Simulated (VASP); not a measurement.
# La6In5Au6 (a cell with a defect) in VASP: notebook

Runs on La6In5Au6 (a cell with a defect). Level: PBE. Tasks: single point.

Program: VASP 6.6.1. These are calculated values, not measurements. Logs are shortened: lines on timing, memory, paths and dates and some standing lists are left out, and cuts for length are marked.

## (1) The cell of the first run

The cell holds a defect, 17 atoms: a = 7.815 Å, b = 7.815 Å, c = 8.729 Å, α = 90.00°, β = 90.00°, γ = 120.00°.

## (2) Single point, PBE

INCAR reads:

```
SYSTEM = La6In5Au6
PREC = Accurate
ENCUT = 400
EDIFF = 1E-6
ISMEAR = 0
SIGMA = 0.1
LREAL = .False.
LASPH = .True.
NELM = 200
ALGO = Normal
ISIF = 2
LWAVE = .False.
LCHARG = .False.
GGA = PE
NBANDS = 112
GGA_COMPAT = .False.
LMAXMIX = 6
```

KPOINTS reads:

```
Automatic mesh
0
Gamma
  2 2 2
  0 0 0
```

POSCAR reads:

```
La6In5Au6
1.0
    7.8152513500      0.0000002000      0.0000000000
   -3.9076250000      6.7682066000      0.0000000000
    0.0000000000      0.0000000000      8.7285640000
Au In La
6 5 6
Direct
   -0.0036918391      0.0004399985      0.2392461120
    0.3347918294      0.6696213932     -0.0006570382
    0.6656145546      0.3312290832     -0.0006513099
   -0.0036935064      0.0004428057      0.7594651308
    0.3318675832      0.6596586360      0.4993560224
    0.6725650760      0.3411543119      0.4993455968
    0.2539206186      0.0004077815     -0.0006453524
    0.7399235535      0.7439226001     -0.0006458107
   -0.0035570780      0.2569636395     -0.0006432902
   -0.2326443495     -0.2338548521      0.4993580846
    0.0017375515      0.2348000133      0.4993526999
    0.5809321338      0.0003919626      0.2612299114
    0.4117626420      0.4066929514      0.2550807899
    0.0054832691      0.5941675892      0.2551214610
    0.5809282771      0.0004098403      0.7374499402
    0.4117712864      0.4066997479      0.7436195690
    0.0054767497      0.5941581332      0.7435935625
```

Potentials or basis: VASP PAW PBE potentials, release 64 (Au, In_d, La).

Started as:

```
$ cat potpaw_PBE.64/Au/POTCAR potpaw_PBE.64/In_d/POTCAR potpaw_PBE.64/La/POTCAR > POTCAR
$ mpirun -np 1 vasp_std > vasp.out
```

OUTCAR:

```text
SYSTEM = La6In5Au6
   PREC = Accurate
   ENCUT = 400
   EDIFF = 1E-6
   ISMEAR = 0
   LREAL = .False.
   LASPH = .True.
   NELM = 200
   ISIF = 2
   GGA = PE

 ion  position               nearest neighbor table
   1  0.996  0.000  0.239-   8 2.90   9 2.90  10 2.90  11 2.90   7 2.90  13 3.21  14 3.21  12 3.25

   2  0.335  0.670  0.999-   8 2.92   7 2.95   9 2.98  17 3.23  14 3.23  12 3.26  15 3.26  16 3.29
                            13 3.29
   3  0.666  0.331  0.999-   9 2.92   7 2.95   8 2.98  16 3.23  13 3.23  12 3.26  15 3.26  17 3.29
                            14 3.29
   4  0.996  0.000  0.759-   8 2.90   9 2.90  10 2.90  11 2.90   7 2.90  16 3.21  17 3.21  15 3.25
[... 13 lines left out ...]
  11  0.002  0.235  0.499-   1 2.90   4 2.90   5 3.02   6 3.07  10 3.17  13 3.51  16 3.51  14 3.51
                            17 3.51  15 3.53  12 3.53
  12  0.581  0.000  0.261-   5 3.16   6 3.17   1 3.25   2 3.26   3 3.26   7 3.43  10 3.53  11 3.53
                             8 3.64   9 3.64
  13  0.412  0.407  0.255-   6 3.16   5 3.17   1 3.21   3 3.23   2 3.29   8 3.43  11 3.51  10 3.51
                             7 3.56   9 3.62
  14  0.005  0.594  0.255-   5 3.16   6 3.17   1 3.21   2 3.23   3 3.29   9 3.43  10 3.51  11 3.51
                             7 3.56   8 3.62
  15  0.581  0.000  0.737-   5 3.16   6 3.16   4 3.25   2 3.26   3 3.26   7 3.43  10 3.53  11 3.53
                             8 3.64   9 3.64
  16  0.412  0.407  0.744-   6 3.16   5 3.17   4 3.21   3 3.23   2 3.29   8 3.43  11 3.51  10 3.51
                             7 3.56   9 3.62
  17  0.005  0.594  0.744-   5 3.16   6 3.17   4 3.21   2 3.23   3 3.29   9 3.43  10 3.51  11 3.51
                             7 3.56   8 3.62

  LATTYP: Found a hexagonal cell.
 ALAT       =     7.8152513500
 C/A-ratio  =     1.1168628633

  Lattice vectors:

 A1 = (   7.8152513500,   0.0000002000,   0.0000000000)
 A2 = (  -3.9076250000,   6.7682066000,   0.0000000000)
 A3 = (   0.0000000000,   0.0000000000,   8.7285640000)

Analysis of symmetry for initial positions (statically):
=====================================================================
 Subroutine PRICEL returns:
 Original cell was already a primitive cell.

 Routine SETGRP: Setting up the symmetry group for a
 hexagonal supercell.

 Subroutine GETGRP returns: Found  1 space group operations
 (whereof  1 operations were pure point group operations)
 out of a pool of 24 trial point group operations.

The static configuration has the point symmetry C_1 .

Analysis of symmetry for dynamics (positions and initial velocities):
=====================================================================
 Subroutine PRICEL returns:
 Original cell was already a primitive cell.

 Routine SETGRP: Setting up the symmetry group for a
[... 130 lines left out ...]
   NELECT =     197.0000    total number of electrons
   NUPDOWN=      -1.0000    fix difference up-down
   EMIN   =  10.00;   EMAX   =-10.00  energy-range for DOS
   EFERMI =   0.00;   METHOD = LEGACY
   ISMEAR =     0;   SIGMA  =   0.10  broadening in eV -4-tet -1-fermi 0-gaus
   EFERMI_NEDOS =   21; number of points for ismear=-14 and -15
   IALGO  =     38    algorithm
   IMIX   =      4    mixing-type and parameters
     AMIX     =   0.40;   BMIX     =  1.00
     AMIX_MAG =   1.60;   BMIX_MAG =  1.00
  volume/ion in A,a.u.               =      27.16       183.28
  Fermi-wavevector in a.u.,A,eV,Ry     =   1.232472  2.329035 20.667081  1.518988
  Thomas-Fermi vector in A             =   2.367241
   LORBIT       =      0    0 simple, 1 ext, 2 COOP (PROOUT), +10 PAW based schemes
   GGA     = PE    functional components
   LHFCALC =     F    Hartree Fock is set to
   AEXX    =    0.0000 exact exchange contribution
   IVDW    =     0    specifies the selected vdW correction
   LEPSILON=     F    determine dielectric tensor
   LRPA    =     F    only Hartree local field effects (RPA)
 non-spin polarized calculation
 Gauss-broadening in eV      SIGMA  =   0.10
  energy-cutoff  :      400.00
  volume of cell :      461.70
 maximum number of plane-waves:      8410
 NGX is ok and might be reduce to    54
   NGX = 25   NGY = 25   NGZ = 29

 number of electron     196.9999962 magnetization

 Free energy of the ion-electron system (eV)
  ---------------------------------------------------
  ext. energy  EPLUGINS =         0.00000000
  ---------------------------------------------------
  free energy    TOTEN  =       -73.49629015 eV

  energy without entropy =      -73.45031359  energy(sigma->0) =      -73.47330187

 E-fermi :   8.0459     XC(G=0): -10.3536

 val. band max:        8.0456449731   @ k =   0.0000   0.0000   0.5000
 cond. band min:       8.0919592194   @ k =   0.0000   0.5000   0.5000
 fundamental gap:      0.0463142463
 Fermi energy:         8.0458725478

 k-point     1 :       0.0000    0.0000    0.0000
  band No.  band energies     occupation
      1     -24.9871      2.00000
      2     -24.9736      2.00000
      3     -24.9542      2.00000
      4     -24.9444      2.00000
      5     -24.9395      2.00000
      6     -24.9283      2.00000
[... 893 lines left out ...]
    109       9.2589      0.00000
    110       9.4461      0.00000
 [bands above 110 left out]

------------------------ aborting loop because EDIFF is reached ----------------------------------------

  FORCE on cell =-STRESS in cart. coord.  units (eV):
  Direction    XX          YY          ZZ          XY          YZ          ZX
  --------------------------------------------------------------------------------------
  -------------------------------------------------------------------------------------
  Total        1.1120392      2.0381706     -5.4482747      0.0000185     -0.0000583     -0.0002453
  in kB        3.8589694      7.0728060    -18.9064596      0.0000643     -0.0002024     -0.0008511
  external PRESSURE =      -2.6582281 kB  Pullay stress =       0.0000000 kB

 VOLUME and BASIS-vectors are now :
 -----------------------------------------------------------------------------
  energy-cutoff  :      400.00
  volume of cell :      461.70
      direct lattice vectors                 reciprocal lattice vectors
     7.815251350  0.000000200  0.000000000     0.127954936  0.073874800  0.000000000
    -3.907625000  6.768206600  0.000000000    -0.000000004  0.147749625  0.000000000
     0.000000000  0.000000000  8.728564000     0.000000000  0.000000000  0.114566382

 POSITION                                       TOTAL-FORCE (eV/Angst)
 -----------------------------------------------------------------------------------
      7.78468      0.00298      2.08828         0.000452     -0.000074      0.000724
     -0.00015      4.53214      8.72283        -0.001747     -0.001060      0.000155
      3.90763      2.24183      8.72288        -0.002044      0.000858      0.000165
      7.78466      0.00300      6.62904         0.000425     -0.000053     -0.000572
      0.01593      4.46471      4.35866        -0.002914      0.004985     -0.000076
      3.92316      2.30900      4.35857        -0.001542     -0.004018     -0.000005
[... 9 lines left out ...]
      1.62887      2.75263      6.49073        -0.000688     -0.001967      0.001364
     -2.27894      4.02138      6.49050        -0.000885      0.001936      0.001601
 -----------------------------------------------------------------------------------
    total drift:                               -0.000600      0.000357     -0.001393

  FREE ENERGIE OF THE ION-ELECTRON SYSTEM (eV)
  ---------------------------------------------------
  free  energy   TOTEN  =       -73.4962901501 eV

  energy  without entropy=      -73.4503135883  energy(sigma->0) =      -73.47330187
```

stdout:

```text
POSCAR found type information on POSCAR AuInLa
 POSCAR found :  3 types and      17 ions
 scaLAPACK will be used
 -----------------------------------------------------------------------------
|                                                                             |
|                                                                             |
|     You have a (more or less) 'large supercell' and for larger cells it     |
|     might be more efficient to use real-space projection operators.         |
|     Therefore, try LREAL= Auto in the INCAR file.                           |
|     Mind: For very accurate calculation, you might also keep the            |
|     reciprocal projection scheme (i.e. LREAL=.FALSE.).                      |
|                                                                             |
 -----------------------------------------------------------------------------

 LDA part: xc-table for (Slater+PW92), standard interpolation
 POSCAR, INCAR and KPOINTS ok, starting setup
 FFT: planning ... GRIDC
 FFT: planning ... GRID_SOFT
 FFT: planning ... GRID
 WAVECAR not read
 entering main loop
```

It took 22 min on 1 thread of Intel Xeon 8259CL, shared host; peak memory 0.57 GiB.

Results:

| Property | Result |
| --- | --- |
| Free energy | -73.4963 eV |
| Pressure | -0.3 GPa |
| Largest force | 0.007 eV/Å |
| Band gap on the k mesh | zero (an odd number of electrons rules out a gap without spin polarisation) |

Forces in eV/Å, atoms in the order of the input:
```
Au   0.000  0.000  0.001
Au  -0.002 -0.001  0.000
Au  -0.002  0.001  0.000
Au   0.000  0.000 -0.001
Au  -0.003  0.005  0.000
Au  -0.002 -0.004  0.000
In   0.002  0.000  0.000
In   0.001 -0.004  0.000
In   0.001  0.003  0.000
In  -0.002 -0.006  0.000
In  -0.003  0.004  0.000
La   0.005  0.001  0.003
La   0.000 -0.002 -0.001
La  -0.001  0.002 -0.001
La   0.006  0.001 -0.002
La  -0.001 -0.002  0.001
La  -0.001  0.002  0.002
```

Stress tensor (GPa, compression positive):
```
 0.39  0.00  0.00
 0.00  0.71  0.00
 0.00  0.00 -1.89
```

Caveat: the k points lie up to 0.46 Å⁻¹ apart, too coarse for converged energies and pressures of a metal; spin-orbit coupling is left out, which moves the levels of the heavy elements.

## (3) Single point, PBE

INCAR reads:

```
SYSTEM = La6In5Au6
PREC = Accurate ; ENCUT = 400
EDIFF = 1E-6 ; ISMEAR = 0
SIGMA = 0.1 ; LREAL = .False.
LASPH = .True. ; NELM = 200
ALGO = Normal ; ISIF = 2
LWAVE = .False. ; LCHARG = .False.
GGA = PE ; NBANDS = 112
GGA_COMPAT = .False. ; LMAXMIX = 6
```

KPOINTS reads:

```
regular mesh
0
Gamma
  2 2 2
  0 0 0
```

POSCAR reads:

```
La6In5Au6
1.0
    7.8152513500      0.0000002000      0.0000000000
   -3.9076250000      6.7682066000      0.0000000000
    0.0000000000      0.0000000000      8.7285640000
Au In La
6 5 6
Direct
   -0.0001821923      0.0118048997      0.2238024491
    0.3412802422      0.6688765872     -0.0006667763
    0.6583394436      0.3274053230     -0.0006599024
   -0.0001909343      0.0118004672      0.7748744238
    0.3200527225      0.6679646771      0.4993382646
    0.6795629230      0.3477183844      0.4993340256
    0.2644610039      0.0039449072     -0.0006635685
    0.7351573603      0.7392924225     -0.0006615063
   -0.0001961587      0.2605851305     -0.0006647142
   -0.0002209493     -0.1442046701      0.4993371189
   -0.0001892278      0.2456863536      0.4993398685
    0.5874766625      0.0003597530      0.2640415995
    0.4121449033      0.4126964620      0.2640424015
   -0.0001800383      0.5827713652      0.2338014592
    0.5874777431      0.0003672882      0.7346285139
    0.4121439217      0.4126904042      0.7346332111
   -0.0001927758      0.5827684102      0.7648717475
```

Potentials or basis: VASP PAW PBE potentials, release 64 (Au, In_d, La).

Started as:

```
$ cat potpaw_PBE.64/Au/POTCAR potpaw_PBE.64/In_d/POTCAR potpaw_PBE.64/La/POTCAR > POTCAR
$ mpirun -np 1 vasp_std > vasp.out
```

It took 9.6 min on 1 thread of Intel Xeon 6975P-C (Granite Rapids), shared host; peak memory 0.55 GiB.

It converged, with:

- Free energy: -72.7819 eV
- Pressure: 1.0 GPa
- Largest force: 0.052 eV/Å
- Band gap on the k mesh: zero (an odd number of electrons rules out a gap without spin polarisation)

Forces in eV/Å, atoms in the order of the input:
```
Au   0.003 -0.005  0.032
Au   0.010 -0.009  0.000
Au   0.003 -0.013  0.000
Au   0.003 -0.005 -0.032
Au  -0.011  0.012  0.000
Au  -0.005  0.015  0.000
In   0.002  0.023  0.000
In  -0.021  0.010  0.000
In   0.009 -0.015  0.000
In   0.026 -0.045  0.000
In  -0.003  0.006  0.000
La   0.000  0.008 -0.001
La  -0.007  0.004 -0.001
La  -0.001  0.001  0.011
La   0.001  0.008  0.002
La  -0.007  0.004  0.002
La  -0.001  0.001 -0.011
```

Stress tensor (GPa, compression positive):
```
 0.59 -0.52  0.00
-0.52  1.19  0.00
 0.00  0.00  1.16
```

Levels at points of the mesh, in eV from the Fermi level:
```tsv
k point	band 95	band 96	band 97	band 98	band 99	band 100	band 101	band 102
(0.00, 0.00, 0.00)	-0.28	-0.20	-0.03	0.23	0.46	0.54	0.62	0.64
(0.50, 0.00, 0.00)	-0.71	-0.32	-0.24	-0.02	0.06	0.14	0.44	0.59
(0.00, 0.50, 0.00)	-0.73	-0.52	-0.29	-0.11	-0.09	-0.09	0.52	0.54
(0.50, 0.50, 0.00)	-0.73	-0.52	-0.29	-0.11	-0.09	-0.09	0.52	0.54
(0.00, 0.00, 0.50)	-0.64	-0.47	-0.32	-0.12	0.02	0.03	0.46	0.59
(0.50, 0.00, 0.50)	-0.64	-0.42	-0.30	-0.29	-0.15	0.01	0.20	0.33
(0.00, 0.50, 0.50)	-0.59	-0.40	-0.34	-0.06	0.07	0.18	0.27	0.35
(0.50, 0.50, 0.50)	-0.59	-0.40	-0.34	-0.06	0.07	0.18	0.27	0.35
```

Caveat: the k points lie up to 0.46 Å⁻¹ apart, too coarse for converged energies and pressures of a metal; spin-orbit coupling is left out, which moves the levels of the heavy elements.
